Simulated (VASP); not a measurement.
# CrN (I-4m2) in VASP: a series of runs, part 2 of 2

VASP 6.6.1.

**3. Single point, LDA+U, collinear spin, twin_end start**

This run uses another cell than the first one, of 11.08 Å³/atom, 1.129 times its volume.

File INCAR:

```
SYSTEM = CrN
PREC = Accurate
ENCUT = 520
EDIFF = 1E-6
ISMEAR = -1
SIGMA = 0.02
LREAL = .FALSE.
LASPH = .TRUE.
NELM = 150
ALGO = Normal
ISIF = 2
LWAVE = .FALSE.
LCHARG = .FALSE.
ISPIN = 2
MAGMOM = 2.14 -0.19
LORBIT = 11
LMAXMIX = 4
LDAU = .TRUE.
LDAUTYPE = 2
LDAUL = 2 -1
LDAUU = 2.1 0
LDAUJ = 0 0
LDAUPRINT = 1
NBANDS = 20
```

File KPOINTS:

```
regular mesh
0
G
  12 12 12
  0 0 0
```

File POSCAR:

```
CrN
1.0
    0.0000000000      2.1998582200      2.2438553800
    2.2438553800      0.0000000000      2.2438553800
    2.2438553800      2.1998582200      0.0000000000
Cr N
1 1
Direct
    0.2500000000      0.2500000000      0.2500000000
    0.0000000000      0.0000000000      0.0000000000
```

Potentials or basis: VASP PAW LDA potentials, release 64 (Cr_pv, N).

Started as:

```bash
> cat potpaw_LDA.64/Cr_pv/POTCAR potpaw_LDA.64/N/POTCAR > POTCAR
> mpirun -np 1 vasp_std > vasp.out
```

OUTCAR:

```text
SYSTEM = CrN
   PREC = Accurate
   ENCUT = 520
   EDIFF = 1E-6
   ISMEAR = -1
   LREAL = .FALSE.
   LASPH = .TRUE.
   NELM = 150
   ISIF = 2
   ISPIN = 2
   LORBIT = 11

 ion  position               nearest neighbor table
   1  0.250  0.250  0.250-   2 1.93   2 1.93   2 1.93   2 1.93
   2  0.000  0.000  0.000-   1 1.93   1 1.93   1 1.93   1 1.93

  LATTYP: Found a body centered tetragonal cell.
 ALAT       =     3.1732907104
 C/A-ratio  =     1.3864838874

  Lattice vectors:

 A1 = (   0.0000000000,  -2.1998582200,   2.2438553800)
 A2 = (   0.0000000000,  -2.1998582200,  -2.2438553800)
 A3 = (   2.2438553800,   2.1998582200,   0.0000000000)

[... 1353 lines left out ...]

 VOLUME and BASIS-vectors are now :
 -----------------------------------------------------------------------------
  energy-cutoff  :      520.00
  volume of cell :       22.15
      direct lattice vectors                 reciprocal lattice vectors
     0.000000000  2.199858220  2.243855380    -0.222830760  0.227287375  0.222830760
     2.243855380  0.000000000  2.243855380     0.222830760 -0.227287375  0.222830760
     2.243855380  2.199858220  0.000000000     0.222830760  0.227287375 -0.222830760

 POSITION                                       TOTAL-FORCE (eV/Angst)
 -----------------------------------------------------------------------------------
      1.12193      1.09993      1.12193        -0.000000      0.000000     -0.000000
      0.00000      0.00000      0.00000         0.000000     -0.000000      0.000000
 -----------------------------------------------------------------------------------
    total drift:                                0.000001     -0.000000      0.000001

  FREE ENERGIE OF THE ION-ELECTRON SYSTEM (eV)
  ---------------------------------------------------
  free  energy   TOTEN  =       -18.6348762805 eV

  energy  without entropy=      -18.6341920104  energy(sigma->0) =      -18.63453415

 total charge

# of ion       s       p       d       tot
------------------------------------------
    1        0.353   6.364   4.212  10.929
    2        1.245   2.441   0.000   3.687
--------------------------------------------------
tot          1.598   8.805   4.212  14.616

 magnetization (x)

# of ion       s       p       d       tot
------------------------------------------
    1        0.032   0.007   2.271   2.309
    2       -0.013  -0.131   0.000  -0.143
--------------------------------------------------
tot          0.019  -0.124   2.271   2.166
```

OSZICAR:

```text
N       E                     dE             d eps       ncg     rms          rms(c)
DAV:   1     0.142102606444E+03    0.14210E+03   -0.89763E+03 13064   0.938E+02
DAV:   2    -0.170762790552E+02   -0.15918E+03   -0.14779E+03 13744   0.289E+02
DAV:   3    -0.231819515560E+02   -0.61057E+01   -0.60030E+01 16580   0.605E+01
DAV:   4    -0.232198440283E+02   -0.37892E-01   -0.37844E-01 14244   0.499E+00
DAV:   5    -0.232200944256E+02   -0.25040E-03   -0.25040E-03 14536   0.398E-01    0.195E+01
DAV:   6    -0.210511916429E+02    0.21689E+01   -0.16332E+01 15628   0.550E+01    0.159E+01
DAV:   7    -0.187242022312E+02    0.23270E+01   -0.66946E+00 14060   0.358E+01    0.558E+00
DAV:   8    -0.186607629025E+02    0.63439E-01   -0.37398E-01 14592   0.494E+00    0.274E+00
DAV:   9    -0.186413717923E+02    0.19391E-01   -0.88275E-02 14852   0.282E+00    0.109E+00
DAV:  10    -0.186347927018E+02    0.65791E-02   -0.26082E-02 14096   0.186E+00    0.402E-01
DAV:  11    -0.186348075876E+02   -0.14886E-04   -0.35328E-03 14572   0.397E-01    0.130E-01
DAV:  12    -0.186348827088E+02   -0.75121E-04   -0.26041E-04 16184   0.165E-01    0.641E-02
DAV:  13    -0.186348747115E+02    0.79972E-05   -0.37505E-05 14432   0.628E-02    0.245E-02
DAV:  14    -0.186348761654E+02   -0.14538E-05   -0.22308E-06 12380   0.117E-02    0.848E-03
DAV:  15    -0.186348762805E+02   -0.11513E-06   -0.22323E-07  7252   0.542E-03
   1 F= -.18634876E+02 E0= -.18634534E+02  d E =-.684270E-03  mag=     2.2361
```

stdout:

```text
POSCAR found type information on POSCAR CrN
 POSCAR found :  2 types and       2 ions
 scaLAPACK will be used
 LDA part: xc-table for (Slater(with rela. corr.)+CA(PZ))
 , standard interpolation
 POSCAR, INCAR and KPOINTS ok, starting setup
 FFT: planning ... GRIDC
 FFT: planning ... GRID_SOFT
 FFT: planning ... GRID
 WAVECAR not read
 entering main loop
```

It took 2.5 min on 1 thread of AMD EPYC 7R43 (Zen 3), shared host; peak memory 0.18 GiB.

Results:

| Quantity | Value |
| --- | --- |
| Free energy | -18.6349 eV |
| Pressure | -15.2 GPa |
| Band gap on the k mesh | none (metal or under the smearing width) |
| Net moment | 2.24 μB per cell |
| Site moments | Cr +2.31; N -0.14 μB |
| Valence electrons inside the program's atomic spheres | Cr 10.93; N 3.69 |

Levels at points of the mesh, in eV from the Fermi level:
Spin up:
```tsv
k point	band 7	band 8	band 9	band 10	band 11	band 12	band 13	band 14
(0.00, 0.00, 0.00)	-5.51	-2.18	-2.09	2.44	3.45	3.69	3.69	3.78
(0.50, 0.00, 0.00)	-5.12	-1.64	-1.61	-0.52	2.15	2.19	3.44	7.19
(0.50, 0.50, 0.00)	-3.82	-2.33	-1.56	-0.37	0.29	0.39	3.44	7.22
(0.50, 0.00, 0.50)	-3.95	-2.21	-1.55	-0.25	0.33	0.33	3.45	7.13
```
Spin down:
```
           k point  band 3  band 4  band 5  band 6  band 7  band 8  band 9  band 10  band 11  band 12
(0.00, 0.00, 0.00)  -42.01  -16.02   -4.75   -4.75   -4.72    1.53    1.65     2.70     4.98     4.98
(0.50, 0.00, 0.00)  -42.03  -14.71   -6.07   -4.30   -4.19    1.30    1.80     1.82     3.59     3.62
(0.50, 0.50, 0.00)  -42.07  -14.32   -6.34   -3.54   -3.49   -0.88    2.19     2.23     2.29     2.46
(0.50, 0.00, 0.50)  -42.08  -14.30   -6.29   -3.61   -3.61   -0.78    2.23     2.23     2.35     2.47
```

Eigenvalues of the final occupation matrices:
```
    site  spin  trace               eigenvalues
site 1 d     1   3.26  0.52 0.52 0.52 0.85 0.85
site 1 d     2   0.99  0.08 0.08 0.27 0.27 0.28
```

Caveat: a cell with one magnetic atom can't hold antiferromagnetic order, which such compounds often take.
